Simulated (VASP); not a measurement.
# BaB2Rh2 (I4/mmm) in VASP: single point with PBEsol

Aim: the single point of BaB2Rh2 with PBEsol.

Everything below comes from runs of VASP 6.6.1. Logs are shortened: lines on timing, memory, paths and dates and some standing lists are left out, and cuts for length are marked.

## Step 1: The cell of the first run

It takes space group I4/mmm (No. 139, tetragonal). The conventional cell has a = 3.957 Å, b = 3.957 Å, c = 11.919 Å, α = 90.00°, β = 90.00°, γ = 90.00°. Ba (site symmetry 4/mmm) has 8 Rh at 3.58 Å and 10 B at 3.58 to 3.72 Å and 4 Ba at 3.96 Å within 4.7 Å. Within 2.8 Å of B (site symmetry 4mm) lie 4 Rh at 2.11 Å. Within 2.8 Å of Rh (site symmetry -4m2) lie 4 B at 2.11 Å and 4 Rh at 2.80 Å.

## Step 2: Single point, PBEsol (18.66 Å³/atom)

The input, INCAR:

```
SYSTEM = BaB2Rh2
PREC = Accurate
ENCUT = 520
EDIFF = 1E-7
ISMEAR = 0
SIGMA = 0.1
LREAL = .False.
LASPH = .True.
NELM = 60
ALGO = Fast
ISIF = 2
LWAVE = .False.
LCHARG = .False.
GGA = PS
NBANDS = 31
```

The input, KPOINTS:

```
Automatic mesh
0
Gamma
  12 12 12
  0 0 0
```

The input, POSCAR:

```
BaB2Rh2
1.0
   -1.9783763984      1.9783763984      5.9594133661
    1.9783763984     -1.9783763984      5.9594133661
    1.9783763984      1.9783763984     -5.9594133661
Ba B Rh
1 2 2
Direct
    0.0000000000      0.0000000000      0.0000000000
    0.3119777877      0.3119777877      0.0000000000
    0.6880222123      0.6880222123      0.0000000000
    0.7500000000      0.2500000000      0.5000000000
    0.2500000000      0.7500000000      0.5000000000
```

Potentials or basis: VASP PAW PBE potentials, release 64 (Ba_sv, B, Rh_pv).

On the command line:

```
$ cat potpaw_PBE.64/Ba_sv/POTCAR potpaw_PBE.64/B/POTCAR potpaw_PBE.64/Rh_pv/POTCAR > POTCAR
$ mpirun -np 1 vasp_std > vasp.out
```

OUTCAR:

```text
SYSTEM = BaB2Rh2
   PREC = Accurate
   ENCUT = 520
   EDIFF = 1E-7
   ISMEAR = 0
   LREAL = .False.
   LASPH = .True.
   NELM = 60
   ISIF = 2
   GGA = PS

 ion  position               nearest neighbor table
   1  0.000  0.000  0.000-   4 3.58   5 3.58   4 3.58   5 3.58   4 3.58   5 3.58   4 3.58   5 3.58

   2  0.312  0.312  0.000-   4 2.11   5 2.11   5 2.11   4 2.11
   3  0.688  0.688  0.000-   5 2.11   4 2.11   4 2.11   5 2.11
   4  0.750  0.250  0.500-   2 2.11   3 2.11   2 2.11   3 2.11   5 2.80   5 2.80   5 2.80   5 2.80
                             1 3.58   1 3.58   1 3.58   1 3.58
   5  0.250  0.750  0.500-   2 2.11   3 2.11   2 2.11   3 2.11   4 2.80   4 2.80   4 2.80   4 2.80
                             1 3.58   1 3.58   1 3.58   1 3.58

  LATTYP: Found a body centered tetragonal cell.
 ALAT       =     3.9567527968
 C/A-ratio  =     3.0122747981

  Lattice vectors:

 A1 = (  -1.9783763984,   1.9783763984,   5.9594133661)
 A2 = (   1.9783763984,  -1.9783763984,   5.9594133661)
 A3 = (   1.9783763984,   1.9783763984,  -5.9594133661)

Analysis of symmetry for initial positions (statically):
=====================================================================
 Subroutine PRICEL returns:
 Original cell was already a primitive cell.

 Routine SETGRP: Setting up the symmetry group for a
 body centered tetragonal supercell.

 Subroutine GETGRP returns: Found 16 space group operations
 (whereof 16 operations were pure point group operations)
 out of a pool of 16 trial point group operations.

The static configuration has the point symmetry D_4h.

Analysis of symmetry for dynamics (positions and initial velocities):
=====================================================================
 Subroutine PRICEL returns:
 Original cell was already a primitive cell.

 Routine SETGRP: Setting up the symmetry group for a
 body centered tetragonal supercell.

 Subroutine GETGRP returns: Found 16 space group operations
 (whereof 16 operations were pure point group operations)
 out of a pool of 16 trial point group operations.

The dynamic configuration has the point symmetry D_4h.

 Subroutine INISYM returns: Found 16 space group operations
 (whereof 16 operations are pure point group operations),
 and found     1 'primitive' translations

----------------------------------------------------------------------------------------

                                     Primitive cell

  volume of cell :      93.2999

  direct lattice vectors                    reciprocal lattice vectors
    -1.978376398  1.978376398  5.959413366     0.000000000  0.252732493  0.083900876
     1.978376398 -1.978376398  5.959413366     0.252732493  0.000000000  0.083900876
     1.978376398  1.978376398 -5.959413366     0.252732493  0.252732493  0.000000000

  length of vectors
     6.583506210  6.583506210  6.583506210     0.266295081  0.266295081  0.357417720

  position of ions in fractional coordinates (direct lattice)
     0.000000000  0.000000000  0.000000000
     0.311977788  0.311977788  0.000000000
     0.688022212  0.688022212  0.000000000
     0.750000000  0.250000000  0.500000000
     0.250000000  0.750000000  0.500000000

  ion indices of the primitive-cell ions
   primitive index   ion index
                 1           1
                 2           2
                 3           3
                 4           4
                 5           5

----------------------------------------------------------------------------------------

 KPOINTS: Automatic mesh

Automatic generation of k-mesh.
 Grid dimensions read from file:
 generate k-points for:   12   12   12

 Generating k-lattice:

  Cartesian coordinates                     Fractional coordinates (reciprocal lattice)
     0.000000000  0.021061041  0.006991740     0.083333333  0.000000000  0.000000000
     0.021061041  0.000000000  0.006991740     0.000000000  0.083333333  0.000000000
     0.021061041  0.021061041  0.000000000     0.000000000  0.000000000  0.083333333

  Length of vectors
     0.022191257  0.022191257  0.029784810

  Shift w.r.t. Gamma in fractional coordinates (k-lattice)
     0.000000000  0.000000000  0.000000000

 Subroutine IBZKPT returns following result:
 ===========================================

 Found    163 irreducible k-points:

 Following reciprocal coordinates:
            Coordinates               Weight
  0.000000  0.000000  0.000000      1.000000
  0.083333  0.000000  0.000000      8.000000
  0.166667  0.000000 -0.000000      8.000000
  0.250000  0.000000 -0.000000      8.000000
  0.333333  0.000000 -0.000000      8.000000
  0.416667  0.000000 -0.000000      8.000000
[... 16 lines left out ...]
  0.500000  0.166667 -0.000000     16.000000
 -0.416667  0.166667  0.000000     16.000000
 [... further k-points ...]
   k-points           NKPTS =    163   k-points in BZ     NKDIM =    163   number of bands    NBANDS=     31
   number of dos      NEDOS =    301   number of ions     NIONS =      5
   total plane-waves  NPLWV = 125000
   dimension x,y,z NGX =    50 NGY =   50 NGZ =   50
   dimension x,y,z NGXF=   100 NGYF=  100 NGZF=  100
   ions per type =               1   2   2
   NGX,Y,Z   is equivalent  to a cutoff of  12.63, 12.63, 12.63 a.u.
   NGXF,Y,Z  is equivalent  to a cutoff of  25.25, 25.25, 25.25 a.u.
 SYSTEM =  BaB2Rh2
   PREC   = accura    normal or accurate (medium, high low for compatibility)
   ISTART =      0    job   : 0-new  1-cont  2-samecut
   ICHARG =      2    charge: 1-file 2-atom 10-const
   ISPIN  =      1    spin polarized calculation?
   LNONCOLLINEAR =      F non collinear calculations
   LSORBIT =      F    spin-orbit coupling
   LASPH  =      T    aspherical Exc in radial PAW
   ENCUT  =  520.0 eV  38.22 Ry    6.18 a.u.  12.24 12.24 12.24*2*pi/ulx,y,z
   NELM   =     60;   NELMIN=  2; NELMDL= -5     # of ELM steps
   EDIFF  = 0.1E-06   stopping-criterion for ELM
   LREAL  =      F    real-space projection
   EDIFFG = 0.1E-05   stopping-criterion for IOM
   NSW    =      0    number of steps for IOM
   IBRION =     -1    ionic relax: 0-MD 1-quasi-New 2-CG
   NFREE  =      0    steps in history (QN), initial steepest desc. (CG)
   ISIF   =      2    stress and relaxation
   ISYM   =      2    0-nonsym 1-usesym 2-fastsym
   POTIM  = 0.5000    time-step for ionic-motion
   TEBEG  =    0.0;   TEEND  =   0.0 temperature during run
   PSTRESS=    0.0 pullay stress
   NELECT =      46.0000    total number of electrons
   NUPDOWN=      -1.0000    fix difference up-down
   EMIN   =  10.00;   EMAX   =-10.00  energy-range for DOS
   EFERMI =   0.00;   METHOD = LEGACY
   ISMEAR =     0;   SIGMA  =   0.10  broadening in eV -4-tet -1-fermi 0-gaus
   EFERMI_NEDOS =   21; number of points for ismear=-14 and -15
   IALGO  =     68    algorithm
   IMIX   =      4    mixing-type and parameters
     AMIX     =   0.40;   BMIX     =  1.00
     AMIX_MAG =   1.60;   BMIX_MAG =  1.00
  volume/ion in A,a.u.               =      18.66       125.92
  Fermi-wavevector in a.u.,A,eV,Ry     =   1.293303  2.443989 22.757553  1.672633
  Thomas-Fermi vector in A             =   2.424957
   LORBIT       =      0    0 simple, 1 ext, 2 COOP (PROOUT), +10 PAW based schemes
   GGA     = PS    functional components
   LHFCALC =     F    Hartree Fock is set to
   AEXX    =    0.0000 exact exchange contribution
   IVDW    =     0    specifies the selected vdW correction
   LEPSILON=     F    determine dielectric tensor
   LRPA    =     F    only Hartree local field effects (RPA)
 non-spin polarized calculation
 RMM-DIIS sequential band-by-band and
 Gauss-broadening in eV      SIGMA  =   0.10
  energy-cutoff  :      520.00
  volume of cell :       93.30
 maximum number of plane-waves:      2559
 NGX is ok and might be reduce to    50
   NGX = 25   NGY = 25   NGZ = 25

 number of electron      45.9999998 magnetization

 Free energy of the ion-electron system (eV)
  ---------------------------------------------------
  ext. energy  EPLUGINS =         0.00000000
  ---------------------------------------------------
  free energy    TOTEN  =       -34.74796159 eV

  energy without entropy =      -34.74014735  energy(sigma->0) =      -34.74405447

 E-fermi :   5.4753     XC(G=0): -10.6360

 val. band max:        5.4657099451   @ k =   0.5000   0.5000   0.4167
 cond. band min:       5.4841925143   @ k =   0.5000   0.5000  -0.0000
 fundamental gap:      0.0184825691
 Fermi energy:         5.4753461681

 k-point     1 :       0.0000    0.0000    0.0000
  band No.  band energies     occupation
      1     -41.5450      2.00000
      2     -41.5450      2.00000
      3     -41.2961      2.00000
      4     -41.2961      2.00000
      5     -41.0276      2.00000
      6     -40.9715      2.00000
[... 23 lines left out ...]
     30      10.8933      0.00000
     31      10.9704      0.00000

 k-point     2 :       0.0833    0.0000    0.0000
  band No.  band energies     occupation
      1     -41.5410      2.00000
      2     -41.5408      2.00000
      3     -41.3006      2.00000
      4     -41.3003      2.00000
      5     -41.0266      2.00000
      6     -40.9724      2.00000
[... 23 lines left out ...]
     30      10.8257      0.00000
     31      10.8582      0.00000

 k-point     3 :       0.1667    0.0000   -0.0000
  band No.  band energies     occupation
      1     -41.5295      2.00000
      2     -41.5285      2.00000
      3     -41.3139      2.00000
      4     -41.3129      2.00000
      5     -41.0239      2.00000
      6     -40.9753      2.00000
[... 23 lines left out ...]
     30      10.4570      0.00000
     31      10.7871      0.00000

 k-point     4 :       0.2500    0.0000   -0.0000
  band No.  band energies     occupation
      1     -41.5109      2.00000
      2     -41.5089      2.00000
      3     -41.3349      2.00000
      4     -41.3329      2.00000
      5     -41.0194      2.00000
      6     -40.9797      2.00000
[... 23 lines left out ...]
     30      10.3720      0.00000
     31      10.8031      0.00000

 k-point     5 :       0.3333    0.0000   -0.0000
  band No.  band energies     occupation
      1     -41.4863      2.00000
      2     -41.4833      2.00000
      3     -41.3619      2.00000
      4     -41.3588      2.00000
      5     -41.0137      2.00000
      6     -40.9856      2.00000
[... 23 lines left out ...]
     30      10.3829      0.00000
     31      10.4800      0.00000
[... 542 lines left out ...]
     30       9.8977      0.00000
     31      10.8719      0.00000

 k-point    22 :       0.4167    0.1667   -0.0000
  band No.  band energies     occupation
      1     -41.5261      2.00000
      2     -41.4709      2.00000
      3     -41.3760      2.00000
      4     -41.3197      2.00000
      5     -41.0060      2.00000
      6     -40.9934      2.00000
[... 23 lines left out ...]
     30      10.2732      0.00000
     31      10.6108      0.00000

 k-point    23 :       0.5000    0.1667   -0.0000
  band No.  band energies     occupation
      1     -41.5013      2.00000
      2     -41.5013      2.00000
      3     -41.3453      2.00000
      4     -41.3453      2.00000
      5     -40.9997      2.00000
      6     -40.9997      2.00000
[... 23 lines left out ...]
     30      10.4106      0.00000
     31      10.5614      0.00000

 k-point    24 :      -0.4167    0.1667    0.0000
  band No.  band energies     occupation
      1     -41.5261      2.00000
      2     -41.4709      2.00000
      3     -41.3760      2.00000
      4     -41.3197      2.00000
      5     -41.0060      2.00000
      6     -40.9934      2.00000
[... 23 lines left out ...]
     30      10.4372      0.00000
     31      10.5956      0.00000

 [... further k-points ...]
[... 5 lines left out ...]
  --------------------------------------------------------------------------------------
  -------------------------------------------------------------------------------------
  Total       -3.9331391     -3.9331391     -3.7641028      0.0000000      0.0000000      0.0000000
  in kB      -67.5411642    -67.5411642    -64.6384172      0.0000000      0.0000000      0.0000000
  external PRESSURE =     -66.5735819 kB  Pullay stress =       0.0000000 kB

 VOLUME and BASIS-vectors are now :
 -----------------------------------------------------------------------------
  energy-cutoff  :      520.00
  volume of cell :       93.30
      direct lattice vectors                 reciprocal lattice vectors
    -1.978376398  1.978376398  5.959413366     0.000000000  0.252732493  0.083900876
     1.978376398 -1.978376398  5.959413366     0.252732493  0.000000000  0.083900876
     1.978376398  1.978376398 -5.959413366     0.252732493  0.252732493  0.000000000

 POSITION                                       TOTAL-FORCE (eV/Angst)
 -----------------------------------------------------------------------------------
      0.00000      0.00000      0.00000         0.000000      0.000000      0.000000
      0.00000      0.00000      3.71841        -0.000000     -0.000000      0.004891
      0.00000      0.00000      8.20042         0.000000      0.000000     -0.004891
      0.00000      1.97838      2.97971         0.000000      0.000000     -0.000000
      1.97838      0.00000      2.97971         0.000000      0.000000      0.000000
 -----------------------------------------------------------------------------------
    total drift:                               -0.000000      0.000000      0.000000

  FREE ENERGIE OF THE ION-ELECTRON SYSTEM (eV)
  ---------------------------------------------------
  free  energy   TOTEN  =       -34.7479615923 eV

  energy  without entropy=      -34.7401473468  energy(sigma->0) =      -34.74405447
```

It took 23 min on 1 thread of Oxide Virtual Turin-like, shared host; peak memory 0.64 GiB.

What came out:

| Item | Value |
| --- | --- |
| Free energy | -34.7480 eV |
| Pressure | -6.7 GPa |
| Largest force | 0.005 eV/Å |
| Band gap on the k mesh | zero (bands 23 and 24 overlap by 0.66 eV) |

Forces on the atoms (eV/Å):
```
Ba   0.000  0.000  0.000
B    0.000  0.000  0.005
B    0.000  0.000 -0.005
Rh   0.000  0.000  0.000
Rh   0.000  0.000  0.000
```

Stress tensor (GPa, compression positive):
```
-6.75  0.00  0.00
 0.00 -6.75  0.00
 0.00  0.00 -6.46
```

Levels at points of the mesh, in eV from the Fermi level:
```csv
k point,band 20,band 21,band 22,band 23,band 24,band 25,band 26,band 27
"(0.00, 0.00, 0.00)",-1.63,-1.35,-0.10,-0.08,-0.08,0.13,0.68,3.83
"(0.50, 0.00, 0.00)",-2.80,-2.76,-2.31,-0.12,0.43,1.76,2.69,3.83
"(0.50, 0.50, 0.00)",-2.19,-1.34,-1.34,-0.81,0.01,0.82,1.06,1.54
"(0.50, 0.50, 0.50)",-1.94,-1.35,0.13,0.32,0.32,0.90,1.39,2.39
```

Caveat: the cell stands under tension; the PAW data sets were made with another functional, which shifts forces and pressure a little; spin-orbit coupling is left out, which moves the levels of the heavy elements.
